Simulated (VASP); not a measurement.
# NaCeS2 (P4/mmm) in VASP: single point with PBEsol+U

Aim: the single point of NaCeS2 with PBEsol+U.

Program: VASP 6.6.1. These are calculated values, not measurements. Logs are shortened: lines on timing, memory, paths and dates and some standing lists are left out, and cuts for length are marked.

### 1 The cell of the first run

Symmetry: P4/mmm, No. 123, tetragonal system. The conventional cell has a = 4.085 Å, b = 4.085 Å, c = 5.597 Å, α = 90.00°, β = 90.00°, γ = 90.00°. Ce (site symmetry 4/mmm) has 6 S at 2.80 to 2.89 Å within 3.7 Å. Na (site symmetry 4/mmm) has 6 S at 2.80 to 2.89 Å within 3.7 Å. S (site symmetry 4/mmm) has 2 Na at 2.80 Å and 4 Ce at 2.89 Å within 3.7 Å. S (site symmetry 4/mmm) has 2 Ce at 2.80 Å and 4 Na at 2.89 Å within 3.7 Å.

### 2 Single point, PBEsol+U, collinear spin, ferromagnetic start

Contents of INCAR:

```
PREC = Accurate
ENCUT = 500
EDIFF = 1E-6
ISMEAR = 0
SIGMA = 0.05
LREAL = F
LASPH = T
NELM = 200
ALGO = Normal
ISIF = 2
LWAVE = F
LCHARG = F
ISPIN = 2
MAGMOM = 1 1 0 0 0 0 0 0
LORBIT = 11
LMAXMIX = 6
LDAU = T
LDAUTYPE = 2
LDAUL = 3 -1 -1
LDAUU = 6 0 0
LDAUJ = 0 0 0
LDAUPRINT = 1
GGA = PS
NBANDS = 45
GGA_COMPAT = F
```

Contents of KPOINTS:

```
Automatic mesh
0
Gamma
  5 3 4
```

Contents of POSCAR:

```
NaCeS2
1.0
    4.0853303100      0.0000000000      0.0000000000
    0.0000000000      8.1706606200      0.0000000000
    0.0000000000      0.0000000000      5.5965564300
Ce Na S
2 2 4
Direct
    0.5000000000      0.2500000000      0.5000000000
    0.5000000000      0.7500000000      0.5000000000
    0.0000000000      0.0000000000      0.0000000000
    0.0000000000      0.5000000000      0.0000000000
    0.0000000000      0.0000000000      0.5000000000
    0.5000000000      0.2500000000      0.0000000000
    0.0000000000      0.5000000000      0.5000000000
    0.5000000000      0.7500000000      0.0000000000
```

Potentials or basis: VASP PAW PBE potentials, release 64 (Ce, Na_pv, S).

On the command line:

```console
$ cat potpaw_PBE.64/Ce/POTCAR potpaw_PBE.64/Na_pv/POTCAR potpaw_PBE.64/S/POTCAR > POTCAR
$ mpirun -np 1 vasp_std > vasp.out
```

OUTCAR:

```text
PREC = Accurate
   ENCUT = 500
   EDIFF = 1E-6
   ISMEAR = 0
   LREAL = F
   LASPH = T
   NELM = 200
   ISIF = 2
   ISPIN = 2
   LORBIT = 11
   GGA = PS

 ion  position               nearest neighbor table
   1  0.500  0.250  0.500-   6 2.80   6 2.80   7 2.89   5 2.89   5 2.89   7 2.89
   2  0.500  0.750  0.500-   8 2.80   8 2.80   5 2.89   7 2.89   5 2.89   7 2.89
   3  0.000  0.000  0.000-
   4  0.000  0.500  0.000-
   5  0.000  0.000  0.500-   1 2.89   2 2.89   1 2.89   2 2.89
   6  0.500  0.250  0.000-   1 2.80   1 2.80
   7  0.000  0.500  0.500-   1 2.89   2 2.89   1 2.89   2 2.89
   8  0.500  0.750  0.000-   2 2.80   2 2.80

  LATTYP: Found a simple orthorhombic cell.
 ALAT       =     4.0853303100
 B/A-ratio  =     1.3699152835
 C/A-ratio  =     2.0000000000

  Lattice vectors:

 A1 = (  -4.0853303100,   0.0000000000,   0.0000000000)
 A2 = (   0.0000000000,   0.0000000000,   5.5965564300)
 A3 = (   0.0000000000,   8.1706606200,   0.0000000000)

Analysis of symmetry for initial positions (statically):
=====================================================================
 Subroutine PRICEL returns following result:

  LATTYP: Found a simple tetragonal cell.
 ALAT       =     4.0853303100
 C/A-ratio  =     1.3699152835
[... 12 lines left out ...]
 Subroutine GETGRP returns: Found  8 space group operations
 (whereof  8 operations were pure point group operations)
 out of a pool of  8 trial point group operations.

The static configuration has the point symmetry D_2h.

Analysis of symmetry for dynamics (positions and initial velocities):
=====================================================================
 Subroutine PRICEL returns following result:

  LATTYP: Found a simple tetragonal cell.
 ALAT       =     4.0853303100
 C/A-ratio  =     1.3699152835
[... 12 lines left out ...]
 Subroutine GETGRP returns: Found  8 space group operations
 (whereof  8 operations were pure point group operations)
 out of a pool of  8 trial point group operations.

The dynamic configuration has the point symmetry D_2h.

Analysis of structural, dynamic, and magnetic symmetry:
=====================================================================
 Subroutine PRICEL returns following result:

  LATTYP: Found a simple tetragonal cell.
 ALAT       =     4.0853303100
 C/A-ratio  =     1.3699152835
[... 12 lines left out ...]
 Subroutine GETGRP returns: Found  8 space group operations
 (whereof  8 operations were pure point group operations)
 out of a pool of  8 trial point group operations.

The overall configuration has the point symmetry D_2h.

 Subroutine INISYM returns: Found  8 space group operations
 (whereof  8 operations are pure point group operations),
 and found     2 'primitive' translations

----------------------------------------------------------------------------------------

                                     Primitive cell

  volume of cell :      93.4061

  direct lattice vectors                    reciprocal lattice vectors
     4.085330310  0.000000000  0.000000000     0.244778249  0.000000000  0.000000000
     0.000000000  4.085330310  0.000000000     0.000000000  0.244778249  0.000000000
     0.000000000  0.000000000  5.596556430     0.000000000  0.000000000  0.178681304

  length of vectors
     4.085330310  4.085330310  5.596556430     0.244778249  0.244778249  0.178681304

  position of ions in fractional coordinates (direct lattice)
     0.500000000  0.500000000  0.500000000
     0.000000000  0.000000000  0.000000000
     0.000000000  0.000000000  0.500000000
     0.500000000  0.500000000  0.000000000

  ion indices of the primitive-cell ions
   primitive index   ion index
                 1           1
                 2           3
                 3           5
                 4           6

----------------------------------------------------------------------------------------
[... 146 lines left out ...]

atom =   2  type =  1  l = 3

 onsite density matrix

spin component  1

  0.0067 -0.0000 -0.0038 -0.0000 -0.0000 -0.0000  0.0000
 -0.0000  0.0041 -0.0000  0.0000  0.0000 -0.0000  0.0000
 -0.0038 -0.0000  0.0118 -0.0000 -0.0000 -0.0000  0.0000
 -0.0000  0.0000 -0.0000  0.0211  0.0000  0.0015  0.0000
 -0.0000  0.0000 -0.0000  0.0000  0.2708  0.0000 -0.4265
 -0.0000 -0.0000 -0.0000  0.0015  0.0000  0.0004  0.0000
  0.0000  0.0000  0.0000  0.0000 -0.4265  0.0000  0.7227

spin component  2

  0.0066 -0.0000 -0.0038 -0.0000 -0.0000 -0.0000  0.0000
 -0.0000  0.0036 -0.0000  0.0000  0.0000 -0.0000  0.0000
 -0.0038 -0.0000  0.0106 -0.0000  0.0000 -0.0000  0.0000
 -0.0000  0.0000 -0.0000  0.0189  0.0000  0.0011 -0.0000
 -0.0000  0.0000  0.0000  0.0000  0.0099  0.0000  0.0043
 -0.0000 -0.0000 -0.0000  0.0011  0.0000  0.0004 -0.0000
  0.0000  0.0000  0.0000 -0.0000  0.0043 -0.0000  0.0062

 occupancies and eigenvectors

  o =  0.0003  v =  0.0000  0.0000  0.0000  0.0000  0.0000  0.0000  0.0000  0.0000  0.0000  0.0000 -0.0607 -0.0000  0.9982  0.0000      0.0000  0.0000  0.0000  0.0000  0.0000  0.0000  0.0000  0.0000  0.0000  0.0000  0.0000  0.0000  0.0000  0.0000
  o =  0.0003  v = -0.0000  0.0000 -0.0000  0.0723  0.0000 -0.9974 -0.0000  0.0000  0.0000  0.0000  0.0000  0.0000  0.0000  0.0000      0.0000  0.0000  0.0000  0.0000  0.0000  0.0000  0.0000  0.0000  0.0000  0.0000  0.0000  0.0000  0.0000  0.0000
  o =  0.0033  v =  0.0000  0.0000  0.0000  0.0000  0.0000  0.0000  0.0000 -0.0000 -0.0000 -0.0000  0.0000 -0.5488 -0.0000  0.8359      0.0000  0.0000  0.0000  0.0000  0.0000  0.0000  0.0000  0.0000  0.0000  0.0000  0.0000  0.0000  0.0000  0.0000
  o =  0.0036  v =  0.0000  0.0000  0.0000  0.0000  0.0000  0.0000  0.0000  0.0000  1.0000  0.0000 -0.0000 -0.0000 -0.0000  0.0000      0.0000  0.0000  0.0000  0.0000  0.0000  0.0000  0.0000  0.0000  0.0000  0.0000  0.0000  0.0000  0.0000  0.0000
  o =  0.0041  v = -0.0000 -1.0000 -0.0000  0.0000  0.0000 -0.0000  0.0000  0.0000  0.0000  0.0000  0.0000  0.0000  0.0000  0.0000      0.0000  0.0000  0.0000  0.0000  0.0000  0.0000  0.0000  0.0000  0.0000  0.0000  0.0000  0.0000  0.0000  0.0000
  o =  0.0043  v =  0.0000  0.0000  0.0000  0.0000  0.0000  0.0000  0.0000  0.8577 -0.0000  0.5142  0.0000 -0.0000 -0.0000  0.0000      0.0000  0.0000  0.0000  0.0000  0.0000  0.0000  0.0000  0.0000  0.0000  0.0000  0.0000  0.0000  0.0000  0.0000
  o =  0.0047  v =  0.8801 -0.0000  0.4749  0.0000 -0.0000 -0.0000 -0.0000  0.0000  0.0000  0.0000  0.0000  0.0000  0.0000  0.0000      0.0000  0.0000  0.0000  0.0000  0.0000  0.0000  0.0000  0.0000  0.0000  0.0000  0.0000  0.0000  0.0000  0.0000
  o =  0.0127  v =  0.0000  0.0000  0.0000  0.0000  0.0000  0.0000  0.0000  0.0000  0.0000 -0.0000  0.0000 -0.8359 -0.0000 -0.5488      0.0000  0.0000  0.0000  0.0000  0.0000  0.0000  0.0000  0.0000  0.0000  0.0000  0.0000  0.0000  0.0000  0.0000
  o =  0.0129  v =  0.0000  0.0000  0.0000  0.0000  0.0000  0.0000  0.0000  0.5142  0.0000 -0.8577 -0.0000  0.0000  0.0000  0.0000      0.0000  0.0000  0.0000  0.0000  0.0000  0.0000  0.0000  0.0000  0.0000  0.0000  0.0000  0.0000  0.0000  0.0000
  o =  0.0138  v =  0.4749  0.0000 -0.8801 -0.0000 -0.0000  0.0000 -0.0000  0.0000  0.0000  0.0000  0.0000  0.0000  0.0000  0.0000      0.0000  0.0000  0.0000  0.0000  0.0000  0.0000  0.0000  0.0000  0.0000  0.0000  0.0000  0.0000  0.0000  0.0000
  o =  0.0142  v = -0.0000 -0.0000  0.0000  0.0000 -0.8568  0.0000 -0.5157  0.0000  0.0000  0.0000  0.0000  0.0000  0.0000  0.0000      0.0000  0.0000  0.0000  0.0000  0.0000  0.0000  0.0000  0.0000  0.0000  0.0000  0.0000  0.0000  0.0000  0.0000
  o =  0.0190  v =  0.0000  0.0000  0.0000  0.0000  0.0000  0.0000  0.0000 -0.0000  0.0000  0.0000 -0.9982 -0.0000 -0.0607 -0.0000      0.0000  0.0000  0.0000  0.0000  0.0000  0.0000  0.0000  0.0000  0.0000  0.0000  0.0000  0.0000  0.0000  0.0000
  o =  0.0212  v = -0.0000  0.0000  0.0000 -0.9974 -0.0000 -0.0723 -0.0000  0.0000  0.0000  0.0000  0.0000  0.0000  0.0000  0.0000      0.0000  0.0000  0.0000  0.0000  0.0000  0.0000  0.0000  0.0000  0.0000  0.0000  0.0000  0.0000  0.0000  0.0000
  o =  0.9794  v =  0.0000  0.0000  0.0000  0.0000 -0.5157  0.0000  0.8568  0.0000  0.0000  0.0000  0.0000  0.0000  0.0000  0.0000      0.0000  0.0000  0.0000  0.0000  0.0000  0.0000  0.0000  0.0000  0.0000  0.0000  0.0000  0.0000  0.0000  0.0000

 number of electron      61.9999965 magnetization       2.0000613

 Free energy of the ion-electron system (eV)
  ---------------------------------------------------
  ext. energy  EPLUGINS =         0.00000000
  ---------------------------------------------------
  free energy    TOTEN  =       -44.79519078 eV

  energy without entropy =      -44.79519068  energy(sigma->0) =      -44.79519073

 E-fermi :   3.9099     XC(G=0):  -9.5372

 val. band max:        3.7638193147   @ k =   0.0000   0.0000   0.0000
 cond. band min:       4.0553879808   @ k =   0.0000   0.0000   0.0000
 fundamental gap:      0.2915686661
 Fermi energy:         3.9099256959

 spin component 1

 k-point     1 :       0.0000    0.0000    0.0000
  band No.  band energies     occupation
      1     -30.1741      1.00000
      2     -30.1517      1.00000
      3     -18.1397      1.00000
      4     -18.1383      1.00000
      5     -18.1050      1.00000
      6     -18.0941      1.00000
[... 817 lines left out ...]
     42       7.9832      0.00000
     43       8.1317      0.00000
 Fermi energy:         3.9099256959

 spin component 2

 k-point     1 :       0.0000    0.0000    0.0000
  band No.  band energies     occupation
      1     -29.7240      1.00000
      2     -29.7006      1.00000
      3     -18.1398      1.00000
      4     -18.1385      1.00000
      5     -18.1051      1.00000
      6     -18.0942      1.00000
[... 817 lines left out ...]
     42       8.4328      0.00000
     43       8.6658      0.00000
 [bands above 43 left out]

------------------------ aborting loop because EDIFF is reached ----------------------------------------

  FORCE on cell =-STRESS in cart. coord.  units (eV):
  Direction    XX          YY          ZZ          XY          YZ          ZX
  --------------------------------------------------------------------------------------
  -------------------------------------------------------------------------------------
  Total        1.1902746      2.0349783      0.4934121      0.0000000      0.0000000      0.0000000
  in kB       10.2082783     17.4528011      4.2317027      0.0000000      0.0000000      0.0000000
  external PRESSURE =      10.6309274 kB  Pullay stress =       0.0000000 kB

 VOLUME and BASIS-vectors are now :
 -----------------------------------------------------------------------------
  energy-cutoff  :      500.00
  volume of cell :      186.81
      direct lattice vectors                 reciprocal lattice vectors
     4.085330310  0.000000000  0.000000000     0.244778249  0.000000000  0.000000000
     0.000000000  8.170660620  0.000000000     0.000000000  0.122389125  0.000000000
     0.000000000  0.000000000  5.596556430     0.000000000  0.000000000  0.178681304

 POSITION                                       TOTAL-FORCE (eV/Angst)
 -----------------------------------------------------------------------------------
      2.04267      2.04267      2.79828         0.000000      0.000000     -0.000000
      2.04267      6.12800      2.79828         0.000000      0.000000     -0.000000
      0.00000      0.00000      0.00000        -0.000000     -0.000000      0.000000
      0.00000      4.08533      0.00000        -0.000000     -0.000000      0.000000
      0.00000      0.00000      2.79828        -0.000000     -0.000000      0.000000
      2.04267      2.04267      0.00000         0.000000     -0.000000      0.000000
      0.00000      4.08533      2.79828        -0.000000     -0.000000      0.000000
      2.04267      6.12800      0.00000         0.000000     -0.000000      0.000000
 -----------------------------------------------------------------------------------
    total drift:                                0.000000      0.000000     -0.000000

  FREE ENERGIE OF THE ION-ELECTRON SYSTEM (eV)
  ---------------------------------------------------
  free  energy   TOTEN  =       -44.7951907794 eV

  energy  without entropy=      -44.7951906781  energy(sigma->0) =      -44.79519073

 total charge

# of ion       s       p       d       f       tot
--------------------------------------------------
    1        2.032   5.729   0.675   1.089   9.526
    2        2.032   5.729   0.675   1.089   9.526
    3        0.055   5.993   0.000   0.000   6.048
    4        0.055   5.993   0.000   0.000   6.048
    5        1.318   2.448   0.000   0.000   3.766
    6        1.319   2.424   0.000   0.000   3.743
    7        1.318   2.448   0.000   0.000   3.766
    8        1.319   2.424   0.000   0.000   3.743
--------------------------------------------------
tot          9.448  33.188   1.351   2.178  46.165

 magnetization (x)

# of ion       s       p       d       f       tot
--------------------------------------------------
    1       -0.002  -0.003   0.017   0.980   0.991
    2       -0.002  -0.003   0.017   0.980   0.991
    3       -0.000  -0.000   0.000   0.000  -0.000
    4       -0.000  -0.000   0.000   0.000  -0.000
    5       -0.001  -0.012   0.000   0.000  -0.013
    6       -0.001  -0.008   0.000   0.000  -0.009
    7       -0.001  -0.012   0.000   0.000  -0.013
    8       -0.001  -0.008   0.000   0.000  -0.009
--------------------------------------------------
tot         -0.008  -0.047   0.033   1.960   1.937
```

Run time: 25 min. Hardware: 1 thread of Intel Xeon 8259CL, shared host; peak memory 0.47 GiB.

Results:

```yaml
Free_energy: -44.7952 eV
Pressure: 1.1 GPa
Band_gap_on_the_k_mesh: 0.29 eV
Net_moment: 2.00 μB per cell
Site_moments: Ce +0.99; Na -0.00; S -0.01 μB
Valence_electrons_inside_the_program's_atomic_spheres: Ce 9.53; Na 6.05; S 3.77, 3.74 (each value once)
```

Stress tensor (GPa, compression positive):
```
1.02 0.00 0.00
0.00 1.75 0.00
0.00 0.00 0.42
```

Eigenvalues of the final occupation matrices:
```csv
site,spin,trace,eigenvalues
site 1 f,1,1.04,0.00 0.00 0.00 0.01 0.01 0.02 0.98
site 1 f,2,0.06,0.00 0.00 0.00 0.00 0.01 0.01 0.02
site 2 f,1,1.04,0.00 0.00 0.00 0.01 0.01 0.02 0.98
site 2 f,2,0.06,0.00 0.00 0.00 0.00 0.01 0.01 0.02
```

Caveat: the magnetic or orbital state may not be the lowest; the PAW data sets were made with another functional, which shifts forces and pressure a little; spin-orbit coupling is left out, which moves the levels of the heavy elements. A k mesh can miss the band edges.
